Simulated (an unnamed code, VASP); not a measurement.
# HfO2 in two plane-wave programs

One calculation is typed for both programs; each brings its own data sets. How far apart do they land? The cell is taken from a series of runs on this material, whose earlier steps may have relaxed, scaled, displaced or heated it; both programs get it as it stands.

Main program and level: unnamed code; plane waves, with VASP 6.6.1 beside it; LDA.

### 1. Set-up

Symmetry: R-3m, No. 166, trigonal system. Conventional cell: a = 3.501 Å, b = 3.501 Å, c = 8.770 Å, α = 90.00°, β = 90.00°, γ = 120.00°. O has 4 Hf at 2.15 to 2.18 Å nearest. Nearest to Hf lie 8 O at 2.15 to 2.18 Å. Farther neighbours and most contacts between anions are not listed.

### 2. VASP: zone-centre phonons, LDA, pair 1

Second derivatives magnify differences that forces hide, and they need a tight electronic threshold.

Lines of VASP's logs that name or quote its potential files are left out.

The input, INCAR:

```
SYSTEM = HfO2
PREC = Accurate
ENCUT = 600
EDIFF = 1E-08
NELM = 120
ISMEAR = 0
SIGMA = 0.01
LREAL = .FALSE.
ALGO = Normal
GGA = CA
NBANDS = 17
LASPH = .TRUE.
LORBIT = 11
LWAVE = .FALSE.
LCHARG = .FALSE.
ISIF = 2
IBRION = 8
LEPSILON = .TRUE.
GGA_COMPAT = .FALSE.
EFERMI = MIDGAP
KPAR = 2
```

The input, POSCAR:

```
HfO2
1.0
    0.0372954178      2.5131530051      2.5131530051
    2.5131530051      0.0372954178      2.5131530051
    2.5131530051      2.5131530051      0.0372954178
O Hf
2 1
Direct
    0.2488131522      0.2488131522      0.2488131522
    0.7511868478      0.7511868478      0.7511868478
    0.0000000000      0.0000000000      0.0000000000
```

The input, KPOINTS:

```
Automatic mesh
0
Gamma
8 8 8
0 0 0
```

The projector-augmented-wave data sets are O and Hf_pv (LDA family, release 64).

Command:

```sh
mpirun -np 2 vasp_std
```

Numbers of over 12 decimals in the logs are rounded to 6 here.

Output:

```text
[banner, memory and clock lines left out]
running    2 mpi-ranks, on    1 nodes
 distrk:  each k-point on    1 cores,    2 groups
 distr:  one band on    1 cores,    1 groups

 POSCAR found type information on POSCAR O Hf
 POSCAR found :  2 types and       3 ions
 LDA part: xc-table for (Slater(with rela. corr.)+CA(PZ))
 , standard interpolation
 POSCAR, INCAR and KPOINTS ok, starting setup
 FFT: planning ... GRIDC
 FFT: planning ... GRID_SOFT
 FFT: planning ... GRID
 WAVECAR not read
 entering main loop
       N       E                     dE             d eps       ncg     rms          rms(c)
DAV:   1     0.995262376425E+02    0.99526E+02   -0.13922E+04  2210   0.144E+03
DAV:   2    -0.346225697617E+02   -0.13415E+03   -0.13035E+03  2890   0.315E+02
DAV:   3    -0.386318517000E+02   -0.40093E+01   -0.39987E+01  2610   0.495E+01
DAV:   4    -0.386547821398E+02   -0.22930E-01   -0.22923E-01  2856   0.405E+00
DAV:   5    -0.386549284868E+02   -0.14635E-03   -0.14633E-03  2645   0.308E-01    0.549E+01
DAV:   6    -0.332833211549E+02    0.53716E+01   -0.22072E+01  2268   0.341E+01    0.464E+01
DAV:   7    -0.331343376330E+02    0.14898E+00   -0.70448E-01  2511   0.723E+00    0.305E+01
DAV:   8    -0.330867501254E+02    0.47588E-01   -0.20703E-01  2261   0.429E+00    0.789E+00
DAV:   9    -0.330722416983E+02    0.14508E-01   -0.41005E-02  2353   0.177E+00    0.246E+00
DAV:  10    -0.330719058871E+02    0.33581E-03   -0.22383E-03  2776   0.368E-01    0.685E-02
DAV:  11    -0.330718988761E+02    0.70110E-05   -0.12393E-04  2611   0.915E-02    0.549E-02
DAV:  12    -0.330718995754E+02   -0.69933E-06   -0.61427E-06  2781   0.196E-02    0.232E-02
DAV:  13    -0.330718996301E+02   -0.54724E-07   -0.15819E-07  2866   0.355E-03    0.282E-03
DAV:  14    -0.330718996321E+02   -0.19534E-08   -0.28187E-09  1665   0.532E-04
   1 F= -.33071900E+02 E0= -.33071900E+02  d E =0.000000E+00
 Linear response reoptimize wavefunctions to high precision
DAV:   1    -0.330718996325E+02   -0.41973E-09   -0.88741E-10  1866   0.284E-04
DAV:   2    -0.330718996324E+02    0.68212E-10   -0.94814E-11  1268   0.803E-05
 Linear response G [H, r] |phi>, progress :
  Direction:   1
       N       E                     dE             d eps       ncg     rms
RMM:   1    -0.917520383350E+02   -0.91752E+02    0.71303E+02  3271   0.187E+02
RMM:   2    -0.903287750540E+02    0.14233E+01   -0.19103E+01  3563   0.295E+01
RMM:   3    -0.903657750646E+02   -0.37000E-01   -0.91634E-01  4425   0.399E+00
RMM:   4    -0.903720843129E+02   -0.63092E-02   -0.57068E-02  4549   0.831E-01
RMM:   5    -0.903726966290E+02   -0.61232E-03   -0.43321E-03  4602   0.193E-01
RMM:   6    -0.903727348272E+02   -0.38198E-04   -0.39830E-04  4609   0.483E-02
RMM:   7    -0.903727364352E+02   -0.16080E-05   -0.55544E-05  4583   0.140E-02
RMM:   8    -0.903727360474E+02    0.38780E-06    0.65082E-04  4147   0.526E-03
RMM:   9    -0.903727390020E+02   -0.29546E-05    0.32602E-04  3934   0.294E-03
RMM:  10    -0.903727367843E+02    0.22177E-05    0.38811E-04  3728   0.230E-03
RMM:  11    -0.903727358601E+02    0.92419E-06   -0.11077E-04  3331   0.212E-03
RMM:  12    -0.903727361425E+02   -0.28233E-06    0.80764E-06  2956   0.205E-03
RMM:  13    -0.903727362703E+02   -0.12785E-06   -0.67869E-05  2811   0.199E-03
RMM:  14    -0.903727362423E+02    0.27975E-07    0.25750E-05  2759   0.199E-03
 Linear response G [H, r] |phi>, progress :
  Direction:   2
       N       E                     dE             d eps       ncg     rms
RMM:   1    -0.889672421419E+02   -0.88967E+02    0.79421E+02  3226   0.189E+02
RMM:   2    -0.862284029716E+02    0.27388E+01   -0.19866E+01  3590   0.304E+01
RMM:   3    -0.862497745444E+02   -0.21372E-01   -0.78038E-01  4474   0.393E+00
RMM:   4    -0.862559605825E+02   -0.61860E-02   -0.47174E-02  4640   0.831E-01
RMM:   5    -0.862564888267E+02   -0.52824E-03   -0.44878E-03  4631   0.201E-01
RMM:   6    -0.862565258679E+02   -0.37041E-04   -0.52875E-04  4657   0.543E-02
RMM:   7    -0.862565251356E+02    0.73222E-06   -0.49780E-05  4622   0.146E-02
RMM:   8    -0.862565244884E+02    0.64725E-06    0.13042E-03  4247   0.552E-03
RMM:   9    -0.862565255894E+02   -0.11010E-05    0.47470E-04  4062   0.312E-03
RMM:  10    -0.862565244978E+02    0.10916E-05    0.32744E-04  3853   0.245E-03
RMM:  11    -0.862565266352E+02   -0.21374E-05    0.30358E-04  3508   0.226E-03
RMM:  12    -0.862565254277E+02    0.12075E-05    0.28976E-04  3186   0.219E-03
RMM:  13    -0.862565256808E+02   -0.25302E-06    0.29057E-04  3044   0.216E-03
RMM:  14    -0.862565254323E+02    0.24848E-06    0.28328E-04  2968   0.215E-03
 Linear response G [H, r] |phi>, progress :
  Direction:   3
       N       E                     dE             d eps       ncg     rms
RMM:   1    -0.909239199330E+02   -0.90924E+02    0.63283E+02  3292   0.183E+02
RMM:   2    -0.907442985064E+02    0.17962E+00   -0.14641E+01  3537   0.263E+01
RMM:   3    -0.907597358531E+02   -0.15437E-01   -0.74499E-01  4374   0.365E+00
[...]
RMM:  10    -0.355791759635E+00   -0.81348E-09   -0.15365E-07  2414   0.119E-04
RMM:  11    -0.355791758608E+00    0.10273E-08   -0.16355E-07  2193   0.118E-04
RMM:  12    -0.355791758595E+00    0.13172E-10   -0.15812E-07  1976   0.119E-04
 change of polarisation eV/A/(eV/A) component  2 :    -0.010     0.712     0.000
[...]
RMM:   3    -0.379518393504E+00    0.99749E-02   -0.69878E-03  7886   0.613E-01    0.842E-01
RMM:   4    -0.385538174412E+00   -0.60198E-02   -0.78841E-03  8448   0.643E-01    0.160E-01
RMM:   5    -0.386931053086E+00   -0.13929E-02   -0.22959E-04  8699   0.105E-01    0.109E-01
RMM:   6    -0.388065941891E+00   -0.11349E-02   -0.48087E-05  8595   0.515E-02    0.363E-02
RMM:   7    -0.388313355247E+00   -0.24741E-03   -0.32871E-06  8951   0.131E-02    0.164E-02
RMM:   8    -0.388339342256E+00   -0.25987E-04   -0.58398E-07  9554   0.468E-03    0.220E-03
RMM:   9    -0.388341659603E+00   -0.23173E-05   -0.12151E-07  9540   0.961E-04    0.644E-04
RMM:  10    -0.388344512666E+00   -0.28531E-05   -0.10505E-07  9298   0.400E-04    0.100E-04
RMM:  11    -0.388344805426E+00   -0.29276E-06   -0.92329E-08  7917   0.167E-04    0.212E-05
RMM:  12    -0.388344714882E+00    0.90544E-07   -0.23276E-07  5504   0.112E-04    0.596E-06
 change of polarisation eV/A/(eV/A) component  2 :    -0.004     0.744    -0.001
 dielectric tensor                  component  2 :    -0.026     5.338    -0.006
 Linear response to external field, progress :
  Direction:   3
       N       E                     dE             d eps       ncg     rms          rms(c)
RMM:   1    -0.381951491567E+00   -0.38195E+00   -0.15716E+00 10714   0.382E+00
RMM:   2    -0.389492958252E+00   -0.75415E-02   -0.11377E-02  8242   0.657E-01    0.162E+00
RMM:   3    -0.379518295957E+00    0.99747E-02   -0.69885E-03  7881   0.613E-01    0.842E-01
RMM:   4    -0.385531407725E+00   -0.60131E-02   -0.78847E-03  8441   0.643E-01    0.160E-01
RMM:   5    -0.386923968267E+00   -0.13926E-02   -0.22939E-04  8687   0.105E-01    0.109E-01
RMM:   6    -0.388059058632E+00   -0.11351E-02   -0.48099E-05  8586   0.515E-02    0.363E-02
RMM:   7    -0.388306957392E+00   -0.24790E-03   -0.32810E-06  8953   0.131E-02    0.164E-02
RMM:   8    -0.388333010368E+00   -0.26053E-04   -0.58322E-07  9530   0.468E-03    0.219E-03
RMM:   9    -0.388335334311E+00   -0.23239E-05   -0.11707E-07  9556   0.960E-04    0.638E-04
RMM:  10    -0.388338174809E+00   -0.28405E-05   -0.74492E-08  9284   0.400E-04    0.990E-05
RMM:  11    -0.388338474652E+00   -0.29984E-06   -0.12858E-07  7901   0.166E-04    0.204E-05
RMM:  12    -0.388338383081E+00    0.91571E-07   -0.17331E-07  5507   0.112E-04    0.558E-06
 change of polarisation eV/A/(eV/A) component  3 :    -0.005    -0.001     0.744
 dielectric tensor                  component  3 :    -0.028    -0.005     5.338
 Linear response DOF=           2
 Linear response progress:
  Degree of freedom:   1/  2
       N       E                     dE             d eps       ncg     rms          rms(c)
RMM:   1    -0.369563713516E+00   -0.36956E+00    0.22890E-01 11141   0.380E+00
RMM:   2    -0.358192512451E+00    0.11371E-01   -0.10333E-02  7919   0.685E-01    0.769E-01
RMM:   3    -0.359446853016E+00   -0.12543E-02   -0.90930E-04  7441   0.190E-01    0.459E-01
RMM:   4    -0.361603868353E+00   -0.21570E-02   -0.80502E-04  7552   0.185E-01    0.492E-02
RMM:   5    -0.361351073698E+00    0.25279E-03   -0.39284E-05  8785   0.371E-02    0.277E-02
RMM:   6    -0.361311991626E+00    0.39082E-04   -0.17381E-06  9321   0.635E-03    0.266E-02
RMM:   7    -0.361309289641E+00    0.27020E-05   -0.12393E-07  9248   0.139E-03    0.208E-02
RMM:   8    -0.361303858885E+00    0.54308E-05   -0.11336E-07  8891   0.212E-03    0.951E-03
RMM:   9    -0.361306130652E+00   -0.22718E-05   -0.25316E-08  9260   0.588E-04    0.479E-03
RMM:  10    -0.361307030694E+00   -0.90004E-06   -0.22908E-08  9787   0.193E-04    0.169E-03
RMM:  11    -0.361307340774E+00   -0.31008E-06   -0.42128E-08  9844   0.122E-04    0.903E-04
RMM:  12    -0.361307232386E+00    0.10839E-06   -0.46532E-08 10022   0.879E-05    0.409E-04
RMM:  13    -0.361307222724E+00    0.96615E-08   -0.34923E-08 10313   0.773E-05    0.334E-05
 first order change of Fermi-energy  -0.16296E-01
 force on displaced ion       1 direction 1 : -12.293   0.158   0.158
 Born effective charge ion    1 direction 1 :  -2.776   0.016   0.016
 Linear response progress:
  Degree of freedom:   2/  2
       N       E                     dE             d eps       ncg     rms          rms(c)
RMM:   1    -0.230036319584E+00   -0.23004E+00    0.22389E+00  6162   0.956E+00
RMM:   2    -0.222331387651E+00    0.77049E-02   -0.27706E-02  7677   0.114E+00    0.885E-01
RMM:   3    -0.221547136139E+00    0.78425E-03   -0.10101E-03  9511   0.151E-01    0.462E-01
RMM:   4    -0.220944756678E+00    0.60238E-03   -0.11141E-04 10376   0.592E-02    0.211E-01
RMM:   5    -0.220608057398E+00    0.33670E-03   -0.20064E-05 10604   0.276E-02    0.218E-02
RMM:   6    -0.220624154865E+00   -0.16097E-04   -0.26225E-06 10244   0.930E-03    0.175E-02
RMM:   7    -0.220628338785E+00   -0.41839E-05    0.14457E-07 11056   0.282E-03    0.149E-02
RMM:   8    -0.220629848869E+00   -0.15101E-05   -0.56283E-06 10988   0.866E-04    0.593E-03
RMM:   9    -0.220628487249E+00    0.13616E-05   -0.41794E-06 11171   0.511E-04    0.561E-05
RMM:  10    -0.220628563351E+00   -0.76102E-07   -0.28704E-06 11652   0.203E-04    0.465E-05
RMM:  11    -0.220628674500E+00   -0.11115E-06   -0.16708E-06 11472   0.128E-04    0.967E-06
RMM:  12    -0.220628687386E+00   -0.12886E-07   -0.91371E-07 11488   0.100E-04    0.466E-05
RMM:  13    -0.220628694292E+00   -0.69054E-08   -0.48734E-07 10968   0.874E-05    0.454E-05
RMM:  14    -0.220628695356E+00   -0.10647E-08   -0.29051E-07  9891   0.812E-05    0.388E-05
[...]
RMM:  19    -0.220628700508E+00    0.44914E-09   -0.11712E-07  7902   0.760E-05    0.360E-06
RMM:  20    -0.220628700945E+00   -0.43706E-09   -0.10645E-07  7815   0.759E-05    0.107E-06
RMM:  21    -0.220628700979E+00   -0.33274E-10   -0.11332E-07  7691   0.759E-05    0.195E-06
RMM:  22    -0.220628701556E+00   -0.57706E-09   -0.10817E-07  7678   0.758E-05    0.144E-07
RMM:  23    -0.220628701579E+00   -0.23676E-10   -0.10868E-07  7649   0.758E-05    0.526E-07
RMM:  24    -0.220628701744E+00   -0.16488E-09   -0.10702E-07  7633   0.758E-05    0.162E-07
RMM:  25    -0.220628701647E+00    0.97317E-10   -0.10788E-07  7651   0.758E-05    0.259E-07
RMM:  26    -0.220628701707E+00   -0.60034E-10   -0.10582E-07  7674   0.758E-05    0.781E-08
 first order change of Fermi-energy  -0.23066E-04
 force on displaced ion       3 direction 1 :  -6.494   0.397   0.397
 Born effective charge ion    3 direction 1 :   5.552  -0.031  -0.031
 Born effective charges drift removed
 Linear response finished
```

Hardware: 2 MPI ranks of Intel Xeon Platinum 8375C at 2.90GHz (Ice Lake), shared host.

[end of part 1 of 3]

[Lines on the potential files, build, host, timing and source positions are cut from VASP's logs without a mark.]

[Logs are printed without paths, hosts, clocks, repeated set-up lines and the standing remarks that a program may print on its own settings, such as how far it seeks lower states.]

[Hosts, paths, dates, database ids (printed as entryN), source tags and the programs' standing remarks are cut or masked in the printed files.]

[VASP runs that did not converge can be left out without a line of their own.]
